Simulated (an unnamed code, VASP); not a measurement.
# MnO2 in two plane-wave programs, part 2 of 2

Aim: how closely do two programs agree when they are given the same cell, functional and k mesh? The cell is taken from a series of runs on this material, whose earlier steps may have relaxed, scaled, displaced or heated it; both programs get it as it stands.

VASP 6.6.1 and the unnamed code.

So far: Starting point; the unnamed code: single point, PBE0.

### Step 3. VASP: single point, PBE0

Level of this step: PBE0, spin-polarised from a ferromagnetic start; plane waves and PAW (Mn_pv, O) (VASP).

The same cell, functional, mesh and smearing now go to VASP, with its own data sets.

Lines of VASP's logs that name or quote its potential files are left out.

The run reads the wave functions of an earlier VASP run, which isn't shown here.

File INCAR:

```
SYSTEM = MnO2
PREC = Accurate
ENCUT = 520
EDIFF = 1E-06
NELM = 100
ISMEAR = -1
SIGMA = 0.02
LREAL = .FALSE.
ALGO = Normal
LHFCALC = .TRUE.
AEXX = 0.25
GGA = PE
LASPH = .TRUE.
NBANDS = 38
ISPIN = 2
MAGMOM = 2.69 2.69 -0.03 -0.03 -0.03 -0.03
LMAXMIX = 4
PRECFOCK = Fast
LORBIT = 11
LWAVE = .FALSE.
LCHARG = .FALSE.
KPAR = 16
ISIF = 2
```

File POSCAR:

```
MnO2
1.0
    2.8565781800      0.0000000000      0.0000000000
   -2.8565781800      4.9477385400      0.0000000000
    0.0000000000      0.0000000000      4.6013740600
Mn O
2 4
Direct
    0.0000000000      0.0000000000      0.5000000000
    0.0000000000      0.5000000000      0.5000000000
    0.3333332850      0.3333332850      0.7073468360
    0.3333332850      0.8333332850      0.7073468360
    0.6666667150      0.1666667150      0.2926531640
    0.6666667150      0.6666667150      0.2926531640
```

File KPOINTS:

```
Automatic mesh
0
Gamma
6 6 4
0 0 0
```

The projector-augmented-wave data sets are Mn_pv and O (PBE family, release 64).

The run is started by

```console
> mpirun -np 16 vasp_std
```

Numbers of over 12 decimals in the logs are rounded to 6 here.

The program printed:

```text
[banner, memory and clock lines left out]
running   16 mpi-ranks, on    1 nodes
 distrk:  each k-point on    1 cores,   16 groups
 distr:  one band on    1 cores,    1 groups

 POSCAR found type information on POSCAR MnO
 POSCAR found :  2 types and       6 ions
|                                                                             |
|           W    W    AA    RRRRR   N    N  II  N    N   GGGG   !!!           |
|           W    W   A  A   R    R  NN   N  II  NN   N  G    G  !!!           |
|           W    W  A    A  R    R  N N  N  II  N N  N  G       !!!           |
|           W WW W  AAAAAA  RRRRR   N  N N  II  N  N N  G  GGG   !            |
|           WW  WW  A    A  R   R   N   NN  II  N   NN  G    G                |
|           W    W  A    A  R    R  N    N  II  N    N   GGGG   !!!           |
|                                                                             |
|     For optimal performance we recommend to set                             |
|       NCORE = 2 up to number-of-cores-per-socket                            |
|     NCORE specifies how many cores store one orbital (NPAR=cpu/NCORE).      |
|     This setting can greatly improve the performance of VASP for DFT.       |
|     The default, NCORE=1 might be grossly inefficient on modern             |
|     multi-core architectures or massively parallel machines. Do your        |
|     Unfortunately you need to use the default for GW and RPA                |
|     calculations (for HF NCORE is supported but not extensively tested      |
|     yet).                                                                   |
|                                                                             |

 LDA part: xc-table for (Slater+PW92), standard interpolation
 found WAVECAR, reading the header
 POSCAR, INCAR and KPOINTS ok, starting setup
 FFT: planning ... GRIDC
 FFT: planning ... GRID_SOFT
 FFT: planning ... GRID
 reading WAVECAR
 the WAVECAR file was read successfully
 initial charge from wavefunction
 entering main loop
       N       E                     dE             d eps       ncg     rms          rms(c)
DAV:   1    -0.680543700707E+02   -0.68054E+02   -0.19578E+00  9532   0.171E+01    0.628E+00
DAV:   2    -0.678442615293E+02    0.21011E+00   -0.12093E+00  9738   0.171E+01    0.579E+00
DAV:   3    -0.679172711165E+02   -0.73010E-01   -0.19629E-01  9394   0.382E+00    0.404E+00
DAV:   4    -0.679128166049E+02    0.44545E-02   -0.51654E-02 10336   0.323E+00    0.207E+00
DAV:   5    -0.679131678959E+02   -0.35129E-03   -0.16454E-02  9280   0.177E+00    0.107E+00
DAV:   6    -0.679144594360E+02   -0.12915E-02   -0.24769E-03  9686   0.483E-01    0.700E-01
DAV:   7    -0.679143771933E+02    0.82243E-04   -0.19403E-03  9522   0.657E-01    0.506E-01
DAV:   8    -0.679145527887E+02   -0.17560E-03   -0.23524E-04  9706   0.123E-01    0.311E-01
DAV:   9    -0.679145728913E+02   -0.20103E-04   -0.97724E-05 10958   0.115E-01    0.172E-01
DAV:  10    -0.679145910991E+02   -0.18208E-04   -0.47645E-05  9772   0.750E-02    0.859E-02
DAV:  11    -0.679145982164E+02   -0.71172E-05   -0.12177E-05 10572   0.303E-02    0.584E-02
DAV:  12    -0.679146008593E+02   -0.26429E-05   -0.41779E-06  7884   0.220E-02    0.371E-02
DAV:  13    -0.679146020509E+02   -0.11917E-05   -0.13890E-06  5468   0.104E-02    0.241E-02
DAV:  14    -0.679146026017E+02   -0.55081E-06   -0.69650E-07  4670   0.782E-03
   1 F= -.67914603E+02 E0= -.67914603E+02  d E =-.107574E-14  mag=     6.0000
```

Hardware: 16 MPI ranks of AMD EPYC 7R43 (Zen 3), shared host.

From OUTCAR (step 3):

```text
ion  position               nearest neighbor table
   1  0.000  0.000  0.500-   3 1.91   6 1.91   4 1.91   5 1.91   5 1.91   4 1.91   2 2.86   2 2.86
                             2 2.86   2 2.86
   2  0.000  0.500  0.500-   4 1.91   5 1.91   6 1.91   3 1.91   6 1.91   3 1.91   1 2.86   1 2.86
                             1 2.86   1 2.86
   3  0.333  0.333  0.707-   1 1.91   2 1.91   2 1.91
   4  0.333  0.833  0.707-   2 1.91   1 1.91   1 1.91
   5  0.667  0.167  0.293-   2 1.91   1 1.91   1 1.91
   6  0.667  0.667  0.293-   1 1.91   2 1.91   2 1.91

  LATTYP: Found a simple orthorhombic cell.
 ALAT       =     2.8565781800
 B/A-ratio  =     1.6107992745
 C/A-ratio  =     1.7320508063

 Subroutine GETGRP returns: Found  4 space group operations
 (whereof  4 operations were pure point group operations)

The static configuration has the point symmetry C_2h.

 Found     56 irreducible k-points:

   k-points           NKPTS =     56   k-points in BZ     NKDIM =    144   number of bands    NBANDS=     38

   dimension x,y,z NGX =    24 NGY =   42 NGZ =   36
   dimension x,y,z NGXF=    48 NGYF=   84 NGZF=   72

   ENCUT  =  520.0 eV  38.22 Ry    6.18 a.u.   5.31 10.62  8.56*2*pi/ulx,y,z

   NELECT =      50.0000    total number of electrons

 k-points in reciprocal lattice and weights: Automatic mesh
   0.00000000  0.00000000  0.00000000       0.007
   0.16666667  0.00000000  0.00000000       0.028
   0.33333333  0.00000000  0.00000000       0.028
   0.50000000  0.00000000  0.00000000       0.007
   0.00000000  0.16666667  0.00000000       0.014
   0.16666667  0.16666667  0.00000000       0.028
   0.33333333  0.16666667  0.00000000       0.014
   0.50000000  0.16666667  0.00000000       0.014
  -0.33333333  0.16666667  0.00000000       0.028
[...]
0.00000000  0.50000000  0.50000000       0.007
   0.50000000  0.50000000  0.50000000       0.007

  exchange ACFDT corr.  =         0.00000000  see jH, gK, PRB 81, 115126

 average (electrostatic) potential at core
       1 -66.2989       2 -66.2989       3 -65.1673       4 -65.1673       5 -65.1673
       6 -65.1673

 E-fermi :   1.7321

 spin component 1
 k-point     1 :       0.0000    0.0000    0.0000
  band No.  band energies     occupation
    ...
     24      -0.3626      1.00000
     25       0.0485      1.00000
     26       0.6358      1.00000
     27       0.6376      1.00000
     28       0.7922      1.00000
     29       5.8479      0.00000
     30       6.6066      0.00000
     31       6.6599      0.00000
     32       6.6601      0.00000
     33      11.3962      0.00000
    ...

 k-point     2 :       0.1667    0.0000    0.0000
  band No.  band energies     occupation
    ...
     24      -0.5755      1.00000
     25       0.3844      1.00000
     26       0.4485      1.00000
     27       0.6089      1.00000
     28       1.0646      1.00000
     29       5.7362      0.00000
     30       5.8880      0.00000
     31       6.0712      0.00000
     32       6.5366      0.00000
     33      12.6198      0.00000
    ...

 k-point     3 :       0.3333    0.0000    0.0000
  band No.  band energies     occupation
    ...
     24      -0.5740      1.00000
     25      -0.3911      1.00000
     26      -0.0852      1.00000
     27       0.4491      1.00000
     28       0.5201      1.00000
     29       5.5716      0.00000
     30       5.7372      0.00000
     31       6.0690      0.00000
     32       6.5241      0.00000
     33      14.8308      0.00000
    ...

 k-point     4 :       0.5000    0.0000    0.0000
  band No.  band energies     occupation
    ...
     24      -1.1294      1.00000
     25      -0.6641      1.00000
     26      -0.6641      1.00000
     27      -0.3632      1.00000
     28      -0.3632      1.00000
     29       5.8476      0.00000
     30       5.8476      0.00000
     31       6.6058      0.00000
     32       6.6058      0.00000
     33      16.1146      0.00000
    ...

 k-point     5 :       0.0000    0.1667    0.0000
  band No.  band energies     occupation
    ...
     24      -0.1443      1.00000
     25      -0.0165      1.00000
     26       0.5551      1.00000
     27       0.6486      1.00000
     28       0.8975      1.00000
     29       5.7578      0.00000
     30       6.4128      0.00000
     31       6.5803      0.00000
     32       6.6184      0.00000
     33      11.7366      0.00000
    ...

 k-point     6 :       0.1667    0.1667    0.0000
  band No.  band energies     occupation
    ...
     24      -0.4394      1.00000
     25       0.2123      1.00000
     26       0.4689      1.00000
     27       0.8723      1.00000
     28       1.1101      1.00000
     29       5.7178      0.00000
     30       5.7490      0.00000
     31       6.0248      0.00000
     32       6.3349      0.00000
     33      13.3638      0.00000
    ...

  Total       -0.9765950     -0.9804034     -0.8542121      0.0000000      0.0040302      0.0000000
  in kB      -24.0593935    -24.1532173    -21.0443690      0.0000000      0.0992870      0.0000000
  external PRESSURE =     -23.0856599 kB  Pullay stress =       0.0000000 kB

  energy-cutoff  :      520.00
  volume of cell :       65.03
      direct lattice vectors                 reciprocal lattice vectors
     2.856578180  0.000000000  0.000000000     0.350069187  0.202112539  0.000000000
    -2.856578180  4.947738540  0.000000000     0.000000000  0.202112539  0.000000000
     0.000000000  0.000000000  4.601374060     0.000000000  0.000000000  0.217326387

 POSITION                                       TOTAL-FORCE (eV/Angst)
 -----------------------------------------------------------------------------------
      0.00000      0.00000      2.30069         0.000000      0.000000      0.000000
     -1.42829      2.47387      2.30069         0.000000      0.000000      0.000000
      0.00000      1.64925      3.25477         0.000000      0.001139     -0.430548
     -1.42829      4.12312      3.25477         0.000000      0.001139     -0.430548
      1.42829      0.82462      1.34661        -0.000000     -0.001139      0.430548
      0.00000      3.29849      1.34661        -0.000000     -0.001139      0.430548
 -----------------------------------------------------------------------------------
    total drift:                                0.000000      0.000000      0.000000

  FREE ENERGIE OF THE ION-ELECTRON SYSTEM (eV)
  ---------------------------------------------------
  free  energy   TOTEN  =       -67.9146026017 eV

  energy  without entropy=      -67.9146026017  energy(sigma->0) =      -67.91460260

 total charge
# of ion       s       p       d       tot
------------------------------------------
    1        0.377   6.494   4.798  11.669
    2        0.377   6.494   4.798  11.669
    3        1.585   3.454   0.000   5.039
    4        1.585   3.454   0.000   5.039
    5        1.585   3.454   0.000   5.039
    6        1.585   3.454   0.000   5.039
--------------------------------------------------
tot          7.094  26.805   9.596  43.495

 magnetization (x)
# of ion       s       p       d       tot
------------------------------------------
    1        0.034   0.044   2.974   3.052
    2        0.034   0.044   2.974   3.052
    3        0.002  -0.045   0.000  -0.044
    4        0.002  -0.045   0.000  -0.044
    5        0.002  -0.045   0.000  -0.044
    6        0.002  -0.045   0.000  -0.044
--------------------------------------------------
tot          0.074  -0.094   5.948   5.928

[... 6 further parts left out ...]
```

The run ends at a pressure of -2.31 GPa, with forces up to 0.43 eV/Å.

### Step 4. Comparison

Known differences besides the potentials themselves: exact exchange at q = 0 is treated differently, which shows on coarse meshes; VASP keeps PBE cores, the unnamed code makes them for the functional; the data sets hold 54 valence electrons in the unnamed code (on its default PAW (the set named soft_2) files) and 50 in VASP; the cutoff is 420 eV in the unnamed code and 520 eV in VASP; VASP takes a coarser grid for exact exchange (PRECFOCK = Fast); site moments are counted in spheres of each program's own size. Total energies have different zeros and are not compared.

Both answers:

| quantity | unnamed code | VASP | difference |
| --- | --- | --- | --- |
| gap on the k mesh (eV) | 4.257 | 4.143 | +0.115 |
| total moment (μB) | 6.00 | 6.00 | 0.00 |
| moment on Mn1 (μB) | 2.69 | 3.05 | -0.36 |
| moment on Mn2 (μB) | 2.69 | 3.05 | -0.36 |

A gap on the mesh is an upper bound, since the band edges may lie between its points.

### Step 5. Summary of results

| Item | Value |
| --- | --- |
| difference in gap on the k mesh (single point, PBE0) | 0.11 eV |

In words: The difference in gap on the k mesh is 0.11 eV (single point, PBE0), beyond the 0.08 eV picked in this series as the mark of a large difference. The data sets hold unlike numbers of valence electrons (54 in the unnamed code and 50 in VASP), so part of the differences may come from the potentials. What causes the difference of the single point, PBE0 pair stays open here. Such differences can come from data sets, numerical settings and the points named under the comparisons, not from the functional's error against experiment.

[Lines on the potential files, build, host, timing and source positions are cut from VASP's logs without a mark.]

[Logs are printed without paths, hosts, clocks, repeated set-up lines and the standing remarks that a program may print on its own settings, such as how far it seeks lower states.]

[Hosts, paths, dates, database ids (printed as entryN), source tags and the programs' standing remarks are cut or masked in the printed files.]

[VASP runs that did not converge can be left out without a line of their own.]
